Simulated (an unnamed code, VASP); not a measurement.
# CaF2 (Fluorite) in two plane-wave programs, part 2 of 2

One calculation is typed for both programs; each brings its own data sets and cutoff. How far apart do they land? The cell is taken from a series of VASP runs on this material, whose earlier steps may have relaxed, scaled or displaced it; both programs get it as it stands.

VASP 6.6.1 and the unnamed code.

So far. Step 4 (Comparison): The walks stopped with -0.01 GPa left in the unnamed code and 0.00 GPa in VASP; each walk ends within a tolerance, so the volume difference is uncertain by about these residues over the bulk modulus, most in soft cells.

## (5) VASP: relaxation of cell and atoms, PBEsol with D3(BJ)

Level of this step: PBEsol with D3(BJ); plane waves and PAW (Ca_sv, F) (VASP).

The relaxed volume is the usual yardstick between codes: its relative difference is about their pressure difference at one cell divided by the bulk modulus. The cell compared in this pair holds 39.16 Å³, against 38.01 Å³ for the pair before.

INCAR

```
SYSTEM = CaF2
PREC = Accurate
ENCUT = 520
EDIFF = 1E-07
NELM = 100
ISMEAR = 0
SIGMA = 0.03
LREAL = .FALSE.
ALGO = Normal
GGA = PS
IVDW = 12
NBANDS = 18
LORBIT = 11
LWAVE = .FALSE.
LCHARG = .FALSE.
KPAR = 4
IBRION = 2
NSW = 50
ISIF = 3
EDIFFG = -0.002
```

POSCAR

```
CaF2
1.0
    0.0000000000      2.6953135396      2.6953135396
    2.6953135396      0.0000000000      2.6953135396
    2.6953135396      2.6953135396      0.0000000000
Ca F
1 2
Direct
    0.0000000000      0.0000000000      0.0000000000
    0.7500000000      0.7500000000      0.7500000000
    0.2500000000      0.2500000000      0.2500000000
```

KPOINTS

```
Automatic mesh
0
Gamma
10 10 10
0 0 0
```

Potentials, in the order of the species: Ca_sv and F (PBE family, release 64).

The run is started by

```console
> mpirun -np 4 vasp_std
```

Numbers of over 12 decimals in the logs are rounded to 6 here.

Output:

```text
[banner, memory and clock lines left out]
running    4 mpi-ranks, on    1 nodes
[...]
|                                                                             |
|               ----> ADVICE to this user running VASP <----                  |
|                                                                             |
|     You enforced a specific xc type in the INCAR file but a different       |
|     [... a line on the potential file left out ...]
|     I HOPE YOU KNOW WHAT YOU ARE DOING!                                     |
|                                                                             |

 LDA part: xc-table for (Slater+PW92), standard interpolation
 POSCAR, INCAR and KPOINTS ok, starting setup
[...]
entering main loop
       N       E                     dE             d eps       ncg     rms          rms(c)
DAV:   1     0.214158060277E+03    0.21416E+03   -0.13715E+04  1692   0.137E+03
DAV:   2    -0.837625322158E+01   -0.22253E+03   -0.21793E+03  2072   0.362E+02
DAV:   3    -0.186119272917E+02   -0.10236E+02   -0.10204E+02  1880   0.835E+01
DAV:   4    -0.189735156642E+02   -0.36159E+00   -0.36128E+00  2776   0.124E+01
[...]
DAV:  13    -0.178939598930E+02    0.26512E-06   -0.34480E-06  2234   0.145E-02    0.334E-03
DAV:  14    -0.178939595937E+02    0.29934E-06   -0.85605E-07  1894   0.785E-03    0.364E-04
DAV:  15    -0.178939595966E+02   -0.28904E-08   -0.23351E-08  1056   0.160E-03
   1 F= -.18338587E+02 E0= -.18338587E+02  d E =-.183386E+02
[...]
N       E                     dE             d eps       ncg     rms          rms(c)
DAV:   1    -0.178937556431E+02    0.20395E-03   -0.21620E-03  1952   0.442E-01    0.753E-02
DAV:   2    -0.178936680827E+02    0.87560E-04   -0.37733E-04  1856   0.151E-01    0.196E-02
DAV:   3    -0.178936590548E+02    0.90279E-05   -0.16481E-05  2388   0.470E-02    0.798E-03
DAV:   4    -0.178936580753E+02    0.97945E-06   -0.89996E-06  2638   0.220E-02    0.278E-03
DAV:   5    -0.178936581029E+02   -0.27514E-07   -0.12182E-07  1618   0.333E-03
   2 F= -.18338590E+02 E0= -.18338590E+02  d E =-.274870E-05
 trial-energy change:   -0.000003  1 .order   -0.000005   -0.000009   -0.000001
 step:   1.0864(harm=  1.0864)  dis= 0.00000  next Energy=   -18.338592 (dE=-0.492E-05)
 reached required accuracy - stopping structural energy minimisation
```

From OUTCAR (step 5):

```text
 Edisp (eV)   -0.44463

 Edisp (eV)   -0.44493

  Total      -0.00109    -0.00109    -0.00109     0.00000    -0.00000    -0.00000
  in kB      -0.04462    -0.04462    -0.04462     0.00000    -0.00000    -0.00000
  external pressure =       -0.04 kB  Pullay stress =        0.00 kB

 POSITION                                       TOTAL-FORCE (eV/Angst)
 -----------------------------------------------------------------------------------
      0.00000      2.69472      2.69472         0.000000      0.000000      0.000000
      4.04208      4.04208      4.04208         0.000000      0.000000      0.000000
      1.34736      1.34736      1.34736        -0.000000     -0.000000     -0.000000
 -----------------------------------------------------------------------------------
    total drift:                               -0.000000     -0.000000      0.000000

  FREE ENERGIE OF THE ION-ELECTRON SYSTEM (eV)
  ---------------------------------------------------
  free  energy   TOTEN  =       -18.3385901449 eV

  energy  without entropy=      -18.3385901449  energy(sigma->0) =      -18.33859014

[... 2 parts as in an earlier step ...]

[... 2 further parts left out ...]
[key lines of the parts left out:]
E-fermi :  -0.6215
```

## (6) the unnamed code: relaxation of cell and atoms, PBEsol with D3(BJ)

The same cell, functional, mesh and smearing now go to the unnamed code, which takes its cutoff from its data sets.

The cell is taken from a series of VASP runs on this material, whose earlier steps may have relaxed, scaled or displaced it; both programs get it as it stands.

input.yaml

```yaml
crystal:
  lattice:
    - [0.0, 2.6953135396, 2.6953135396]
    - [2.6953135396, 0.0, 2.6953135396]
    - [2.6953135396, 2.6953135396, 0.0]
  atoms:
    - { symbol: Ca, position: [0.0, 0.0, 0.0] }
    - { symbol: F, position: [0.75, 0.75, 0.75] }
    - { symbol: F, position: [0.25, 0.25, 0.25] }
hamiltonian:
  xc: pbesol
  pseudopotentials: { kind: paw }
  dispersion: d3bj
kpoints:
  mp_grid: { grid: [10, 10, 10] }
scf:
  occupations: { method: gaussian, width: 0.03 }
relax:
  f_tol: 0.01
  max_steps: 60
  cell: { stress_tol: 0.05 }
output:
  forces: true
  stress: true
```

The run is started by

```console
> dft run input.yaml --threads 4 --pin off --max-ram 9216MiB --backend cpu --events-out ev --progress --plain --runs-dir out
```

Output:

```text
[...]
Crystal: 3 atoms, lattice volume = 39.161 Å³
Basis set: ecut = 420 eV, 749 PW (Γ), exchange–correlation on 54×54×54 points (8 copies of the dense FFT grid, shifted against one another)
Bands: 16, of which v1, the nominal top of the filled ones, is band 12 counted from 1 (11 counted from 0)
Symmetry: 48 space group operations
[...]
k-points: 47 of 1000
[...]
-0.000000      -0.000000      -0.033404
  P = ⅓ Tr σ = -0.0334 GPa (-0.334 kbar)
--- Relaxed structure (3 steps of the walk, 3 accepted, 1 SCFs on fresh bases) ---
[...]
cell:  # Å, volume = 39.0052 Å³
    - [0, 2.691727, 2.691727]
    - [2.691727, 0, 2.691727]
    - [2.691727, 2.691727, 0]
  atoms:
    - { symbol: Ca, position: [0, 0, 0] }
    - { symbol: F, position: [0.750000, 0.750000, 0.750000] }
    - { symbol: F, position: [0.25, 0.25, 0.25] }
[key lines of the parts left out:]
SCF converged after 5 iterations
Free energy (F): -3401.329352 eV
Fermi energy:    7.323476 eV
```

Elapsed: 0.93 s, on 4 threads of AMD EPYC 9B45 (Zen 5), shared host; peak memory 0.38 GiB; 2.6 s of CPU time.

## (7) Differences

What differs besides the data sets and the points named for the pairs above, as far as they apply: the unnamed code makes its cores anew for this functional, VASP keeps those of its PBE data sets; VASP leaves aspherical gradient terms in its spheres out (LASPH is not set), the unnamed code keeps them. Total energies have different zeros and are not compared.

Compared:

```
                                         quantity  unnamed  VASP  difference
                                      volume (Å³)   39.01  39.14     -0.33 %
edge a after relaxation, in the typed setting (Å)   3.807  3.811     -0.11 %
```

The walks stopped with -0.03 GPa left in the unnamed code and 0.00 GPa in VASP; each walk ends within a tolerance, so the volume difference is uncertain by about these residues over the bulk modulus, most in soft cells.

## (8) Results

```
difference in volume (relaxation of cell and atoms, LDA)                : -0.59 %
difference in volume (relaxation of cell and atoms, PBEsol with D3(BJ)) : -0.33 %
```

**Reading.** The difference in volume is -0.59 % (relaxation of cell and atoms, LDA), within the 1.2 % picked in this series as the mark of a large difference, as far as the stopping tolerances let one tell. Such differences can come from data sets, numerical settings and the points named under the comparisons, not from the functional's error against experiment.

[Lines on the potential files, build, host, timing and source positions are cut from VASP's logs without a mark.]

[Logs are printed without paths, hosts, clocks, repeated set-up lines and the standing remarks that a program may print on its own settings, such as how far it seeks lower states.]

[Hosts, paths, dates, database ids (printed as entryN), source tags and the programs' standing remarks are cut or masked in the printed files.]
